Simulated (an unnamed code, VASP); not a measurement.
## GdAgGe: VASP beside the unnamed code

Wanted: the spread between two codes on one cell, functional and k mesh.

Method: plane waves, with VASP 6.6.1 beside it; single point at PBE, DFT+U, in the unnamed code.

## 1. Starting point

Symmetry: P-62m, No. 189, hexagonal system. Conventional cell: a = 7.165 Å, b = 7.165 Å, c = 4.234 Å, α = 90.00°, β = 90.00°, γ = 120.00°. Nearest to Gd lie 5 Ge at 2.99 to 3.02 Å and 2 Ag at 3.20 Å. Ag has 4 Ge at 2.74 to 2.77 Å and 2 Ag at 3.09 Å and 2 Gd at 3.20 Å nearest. Nearest to Ge lie 3 Ag at 2.74 Å and 6 Gd at 3.02 Å. Nearest to Ge lie 6 Ag at 2.77 Å and 3 Gd at 2.99 Å. Farther neighbours are not listed.

As a file:

```
Gd Ag Ge
1.0
     7.16540    0.00000    0.00000
    -3.58270    6.20542    0.00000
     0.00000    0.00000    4.23410
Gd Ag Ge
3 3 3
Direct
  0.41674 0.00000 0.00000
  0.58326 0.58326 0.00000
  0.00000 0.41674 0.00000
  0.75131 0.00000 0.50000
  0.24869 0.24869 0.50000
  0.00000 0.75131 0.50000
  0.66667 0.33333 0.50000
  0.33333 0.66667 0.50000
  0.00000 0.00000 0.00000
```

## 2. VASP: single point, PBE, DFT+U

With cell and atoms fixed, the geometry can't cause a difference; cores, projectors, grids and the points listed under the comparison can.

Lines of VASP's logs that name or quote its potential files are left out.

Contents of INCAR:

```
SYSTEM = GdAgGe
PREC = Normal
ENCUT = 420
EDIFF = 1E-06
NELM = 150
ISMEAR = -1
SIGMA = 0.05
LREAL = .FALSE.
ALGO = Normal
GGA = PE
NBANDS = 79
ISPIN = 2
MAGMOM = 7 7 7 0 0 0 0 0 0
LDAU = .TRUE.
LDAUTYPE = 2
LDAUL = 3 -1 -1
LDAUU = 6 0 0
LDAUJ = 0 0 0
LDAUPRINT = 1
LASPH = .TRUE.
LMAXMIX = 6
AMIX = 0.2
BMIX = 1E-04
AMIX_MAG = 0.8
BMIX_MAG = 1E-04
LORBIT = 11
LWAVE = .FALSE.
LCHARG = .TRUE.
KPAR = 4
```

Contents of POSCAR:

```
GdAgGe
1.0
    7.1654000000      0.0000000000      0.0000000000
   -3.5827000000      6.2054184283      0.0000000000
    0.0000000000      0.0000000000      4.2341000000
Gd Ag Ge
3 3 3
Direct
    0.4167400000      0.0000000000      0.0000000000
    0.5832600000      0.5832600000      0.0000000000
    0.0000000000      0.4167400000      0.0000000000
    0.7513100000      0.0000000000      0.5000000000
    0.2486900000      0.2486900000      0.5000000000
    0.0000000000      0.7513100000      0.5000000000
    0.6666666667      0.3333333333      0.5000000000
    0.3333333333      0.6666666667      0.5000000000
    0.0000000000      0.0000000000      0.0000000000
```

Contents of KPOINTS:

```
Automatic mesh
0
Gamma
8 8 10
0 0 0
```

Potentials, in the order of the species: Gd, Ag and Ge_d (PBE family, release 64).

The run is started by

```sh
$ mpirun -np 4 vasp_std
```

Numbers of over 12 decimals in the logs are rounded to 6 here.

The log of the run:

```text
[banner, memory and clock lines left out]
running    4 mpi-ranks, on    1 nodes
 distrk:  each k-point on    1 cores,    4 groups
 distr:  one band on    1 cores,    1 groups

 POSCAR found type information on POSCAR GdAgGe
 POSCAR found :  3 types and       9 ions
 LDA part: xc-table for (Slater+PW92), standard interpolation
 POSCAR, INCAR and KPOINTS ok, starting setup
 FFT: planning ... GRIDC
 FFT: planning ... GRID_SOFT
 FFT: planning ... GRID
 WAVECAR not read
 entering main loop
       N       E                     dE             d eps       ncg     rms          rms(c)
DAV:   1     0.157286934421E+04    0.15729E+04   -0.38241E+04 30139   0.636E+03
DAV:   2     0.447129014701E+03   -0.11257E+04   -0.10508E+04 29163   0.155E+03
DAV:   3     0.479288151842E+02   -0.39920E+03   -0.34641E+03 25078   0.356E+02
DAV:   4    -0.319053880947E+02   -0.79834E+02   -0.77045E+02 30515   0.169E+02
DAV:   5    -0.443873163534E+02   -0.12482E+02   -0.12349E+02 36353   0.669E+01    0.144E+02
DAV:   6    -0.589523290958E+02   -0.14565E+02   -0.30194E+01 34960   0.116E+02    0.174E+02
DAV:   7    -0.594639918563E+02   -0.51166E+00   -0.15613E+01 37192   0.255E+01    0.725E+01
DAV:   8    -0.614038993402E+02   -0.19399E+01   -0.86455E+00 31968   0.520E+01    0.786E+01
DAV:   9    -0.614873989996E+02   -0.83500E-01   -0.31804E+00 33688   0.148E+01    0.114E+02
DAV:  10    -0.615836526880E+02   -0.96254E-01   -0.76501E-01 36424   0.517E+00    0.141E+02
DAV:  11    -0.615832787189E+02    0.37397E-03   -0.11932E-01 35840   0.300E+00    0.158E+02
DAV:  12    -0.616146045371E+02   -0.31326E-01   -0.34248E-01 32696   0.432E+00    0.672E+01
DAV:  13    -0.616220189523E+02   -0.74144E-02   -0.38433E-01 31057   0.122E+01    0.581E+01
DAV:  14    -0.615471194186E+02    0.74900E-01   -0.32262E-01 34776   0.714E+00    0.460E+01
DAV:  15    -0.615166901095E+02    0.30429E-01   -0.22092E-01 32184   0.257E+00    0.375E+00
DAV:  16    -0.615186569796E+02   -0.19669E-02   -0.28951E-02 34544   0.126E+00    0.745E+00
DAV:  17    -0.615183802869E+02    0.27669E-03   -0.42246E-03 33864   0.679E-01    0.636E+00
DAV:  18    -0.615182324295E+02    0.14786E-03   -0.30728E-03 33896   0.467E-01    0.253E+00
DAV:  19    -0.615182513938E+02   -0.18964E-04   -0.98945E-04 35456   0.300E-01    0.404E-01
DAV:  20    -0.615182571876E+02   -0.57938E-05   -0.24576E-04 35408   0.120E-01    0.188E-01
DAV:  21    -0.615182530625E+02    0.41251E-05   -0.97716E-05 32856   0.915E-02    0.121E-01
DAV:  22    -0.615182584666E+02   -0.54041E-05   -0.38536E-05 30584   0.493E-02    0.651E-02
DAV:  23    -0.615182593340E+02   -0.86736E-06   -0.19305E-05 28080   0.468E-02    0.331E-02
DAV:  24    -0.615182597267E+02   -0.39270E-06   -0.88391E-06 23832   0.212E-02
   1 F= -.61518260E+02 E0= -.61513083E+02  d E =-.103528E-01  mag=    21.1702
```

Hardware: 4 MPI ranks of Intel Xeon Platinum 8488C (Sapphire Rapids), shared host.

OUTCAR, selected parts (step 2):

```text
ion  position               nearest neighbor table
   1  0.417  0.000  0.000-   9 2.99   8 3.02   8 3.02   7 3.02   7 3.02   4 3.20   4 3.20   6 3.35
                             6 3.35   5 3.35   5 3.35
   2  0.583  0.583  0.000-   9 2.99   8 3.02   8 3.02   7 3.02   7 3.02   5 3.20   5 3.20   6 3.35
                             6 3.35   4 3.35   4 3.35
   3  0.000  0.417  0.000-   9 2.99   7 3.02   7 3.02   8 3.02   8 3.02   6 3.20   6 3.20   5 3.35
                             5 3.35   4 3.35   4 3.35
   4  0.751  0.000  0.500-   7 2.74   8 2.74   9 2.77   9 2.77   5 3.09   6 3.09   1 3.20   1 3.20
                             3 3.35   2 3.35   3 3.35   2 3.35
   5  0.249  0.249  0.500-   7 2.74   8 2.74   9 2.77   9 2.77   4 3.09   6 3.09   2 3.20   2 3.20
                             3 3.35   3 3.35   1 3.35   1 3.35
   6  0.000  0.751  0.500-   8 2.74   7 2.74   9 2.77   9 2.77   4 3.09   5 3.09   3 3.20   3 3.20
                             2 3.35   2 3.35   1 3.35   1 3.35
   7  0.667  0.333  0.500-   4 2.74   6 2.74   5 2.74   3 3.02   3 3.02   1 3.02   1 3.02   2 3.02
                             2 3.02
   8  0.333  0.667  0.500-   6 2.74   4 2.74   5 2.74   1 3.02   1 3.02   3 3.02   3 3.02   2 3.02
                             2 3.02
   9  0.000  0.000  0.000-   4 2.77   4 2.77   6 2.77   5 2.77   5 2.77   6 2.77   1 2.99   2 2.99
                             3 2.99

  LATTYP: Found a hexagonal cell.
 ALAT       =     7.1654000000
 C/A-ratio  =     0.5909090909

 Subroutine GETGRP returns: Found 12 space group operations
 (whereof 12 operations were pure point group operations)

The static configuration has the point symmetry D_3h.

 Found     60 irreducible k-points:

   k-points           NKPTS =     60   k-points in BZ     NKDIM =     60   number of bands    NBANDS=     79

   dimension x,y,z NGX =    36 NGY =   36 NGZ =   24
   dimension x,y,z NGXF=    72 NGYF=   72 NGZF=   48

   ENCUT  =  420.0 eV  30.87 Ry    5.56 a.u.  11.97 11.97  7.08*2*pi/ulx,y,z

   NELECT =     129.0000    total number of electrons

 k-points in reciprocal lattice and weights: Automatic mesh
   0.00000000  0.00000000  0.00000000       0.002
   0.12500000  0.00000000  0.00000000       0.009
   0.25000000  0.00000000  0.00000000       0.009
   0.37500000 -0.00000000  0.00000000       0.009
   0.50000000  0.00000000  0.00000000       0.005
   0.12500000  0.12500000  0.00000000       0.009
   0.25000000  0.12500000  0.00000000       0.019
   0.37500000  0.12500000  0.00000000       0.019
   0.25000000  0.25000000  0.00000000       0.009
[...]
o =  0.9907  v = -0.0000 -0.2953  0.0000  0.9401 -0.0000 -0.1705  0.0000  0.0000  0.0000  0.0000  0.0000  0.0000  0.0000  0.0000      0.0000  0.0000  0.0000  0.0000  0.0000  0.0000  0.0000  0.0000  0.0000  0.0000  0.0000  0.0000  0.0000  0.0000
  o =  0.9909  v =  0.0000  0.5000 -0.0000 -0.0000  0.0000 -0.8660 -0.0000  0.0000  0.0000  0.0000  0.0000  0.0000  0.0000  0.0000      0.0000  0.0000  0.0000  0.0000  0.0000  0.0000  0.0000  0.0000  0.0000  0.0000  0.0000  0.0000  0.0000  0.0000

 average (electrostatic) potential at core
       1 -40.0724       2 -40.0724       3 -40.0724       4 -73.6201       5 -73.6201
       6 -73.6201       7 -72.4023       8 -72.4023       9 -72.6986

 E-fermi :   6.0987

 spin component 1
 k-point     1 :       0.0000    0.0000    0.0000
  band No.  band energies     occupation
    ...
     71       4.6399      1.00000
     72       5.3687      1.00000
     73       5.7402      0.99923
     74       6.0414      0.75886
     75       6.0414      0.75877
     76       6.5810      0.00006
     77       6.5811      0.00006
     78       7.0041      0.00000
     79       7.0400      0.00000

 k-point     2 :       0.1250    0.0000    0.0000
  band No.  band energies     occupation
    ...
     71       4.6360      1.00000
     72       5.2577      1.00000
     73       5.6756      0.99979
     74       5.7348      0.99931
     75       5.9670      0.93310
     76       6.5750      0.00007
     77       6.6229      0.00003
     78       6.6262      0.00003
     79       7.1537      0.00000

 k-point     3 :       0.2500    0.0000    0.0000
  band No.  band energies     occupation
    ...
     71       4.6432      1.00000
     72       4.7868      1.00000
     73       5.5270      0.99999
     74       5.5749      0.99997
     75       5.8396      0.99442
     76       6.1521      0.25600
     77       6.5547      0.00011
     78       6.6397      0.00002
     79       7.4592      0.00000

 k-point     4 :       0.3750   -0.0000    0.0000
  band No.  band energies     occupation
    ...
     72       5.0683      1.00000
     73       5.3856      1.00000
     74       5.4336      1.00000
     75       5.8025      0.99734
     76       5.8118      0.99679
     77       6.3850      0.00325
     78       6.6317      0.00002
     79       7.8872      0.00000

 k-point     5 :       0.5000    0.0000    0.0000
  band No.  band energies     occupation
    ...
     73       5.3265      1.00000
     74       5.4076      1.00000
     75       5.6668      0.99982
     76       6.0205      0.82702
     77       6.0637      0.66816
     78       6.6411      0.00002
     79       8.3518      0.00000

 k-point     6 :       0.1250    0.1250    0.0000
  band No.  band energies     occupation
    ...
     71       4.6399      1.00000
     72       4.9229      1.00000
     73       5.5667      0.99998
     74       5.6269      0.99992
     75       5.8544      0.99251
     76       6.2692      0.03198
     77       6.6013      0.00004
     78       6.6063      0.00004
     79       7.3621      0.00000

  Total        2.3670511      2.3670511      2.3770512      0.0000000      0.0000000     -0.0000000
  in kB       20.1439946     20.1439946     20.2290969      0.0000000      0.0000000     -0.0000000
  external PRESSURE =      20.1723620 kB  Pullay stress =       0.0000000 kB

  energy-cutoff  :      420.00
  volume of cell :      188.27
      direct lattice vectors                 reciprocal lattice vectors
     7.165400000  0.000000000  0.000000000     0.139559550  0.080574744  0.000000000
    -3.582700000  6.205418428  0.000000000     0.000000000  0.161149488  0.000000000
     0.000000000  0.000000000  4.234100000     0.000000000  0.000000000  0.236177700

 POSITION                                       TOTAL-FORCE (eV/Angst)
 -----------------------------------------------------------------------------------
      2.98611      0.00000      0.00000        -0.011198     -0.000000     -0.000000
      2.08965      3.61937      0.00000         0.005599      0.009698     -0.000000
     -1.49305      2.58605      0.00000         0.005599     -0.009698      0.000000
      5.38344      0.00000      2.11705        -0.026742     -0.000000      0.000000
      0.89098      1.54323      2.11705         0.013371      0.023159      0.000000
     -2.69172      4.66219      2.11705         0.013371     -0.023159      0.000000
      3.58270      2.06847      2.11705         0.000000     -0.000000      0.000000
     -0.00000      4.13695      2.11705         0.000000     -0.000000      0.000000
      0.00000      0.00000      0.00000         0.000000     -0.000000      0.000000
 -----------------------------------------------------------------------------------
    total drift:                                0.000066      0.000115     -0.000001

  FREE ENERGIE OF THE ION-ELECTRON SYSTEM (eV)
  ---------------------------------------------------
  free  energy   TOTEN  =       -61.5182597267 eV

  energy  without entropy=      -61.5079068934  energy(sigma->0) =      -61.51308331

 total charge
# of ion       s       p       d       f       tot
--------------------------------------------------
    1        2.034   5.614   0.571   6.948  15.168
    2        2.034   5.614   0.571   6.948  15.168
    3        2.034   5.614   0.571   6.948  15.168
    4        0.440   0.380   9.093   0.000   9.913
    5        0.440   0.380   9.093   0.000   9.913
    6        0.440   0.380   9.093   0.000   9.913
    7        1.125   1.303   9.993   0.000  12.421
    8        1.125   1.303   9.993   0.000  12.421
    9        1.130   1.219  10.003   0.000  12.352
--------------------------------------------------
tot         10.805  21.807  58.980  20.845 112.438

 magnetization (x)
# of ion       s       p       d       f       tot
--------------------------------------------------
    1       -0.005  -0.086   0.081   6.908   6.897
    2       -0.005  -0.086   0.081   6.908   6.897
    3       -0.005  -0.086   0.081   6.908   6.897
    4       -0.007  -0.003  -0.014   0.000  -0.025
    5       -0.007  -0.003  -0.014   0.000  -0.025
    6       -0.007  -0.003  -0.014   0.000  -0.025
    7       -0.012  -0.053   0.003   0.000  -0.063
    8       -0.012  -0.053   0.003   0.000  -0.063
    9       -0.009  -0.032   0.001   0.000  -0.040
--------------------------------------------------
tot         -0.069  -0.407   0.206  20.723  20.452

[... 6 further parts left out ...]
```

The magnetic state follows from one typed start and may not be the lowest.

[end of part 1 of 2]

[Lines on the potential files, build, host, timing and source positions are cut from VASP's logs without a mark.]

[Logs are printed without paths, hosts, clocks, repeated set-up lines and the standing remarks that a program may print on its own settings, such as how far it seeks lower states.]

[Hosts, paths, dates, database ids (printed as entryN), source tags and the programs' standing remarks are cut or masked in the printed files.]
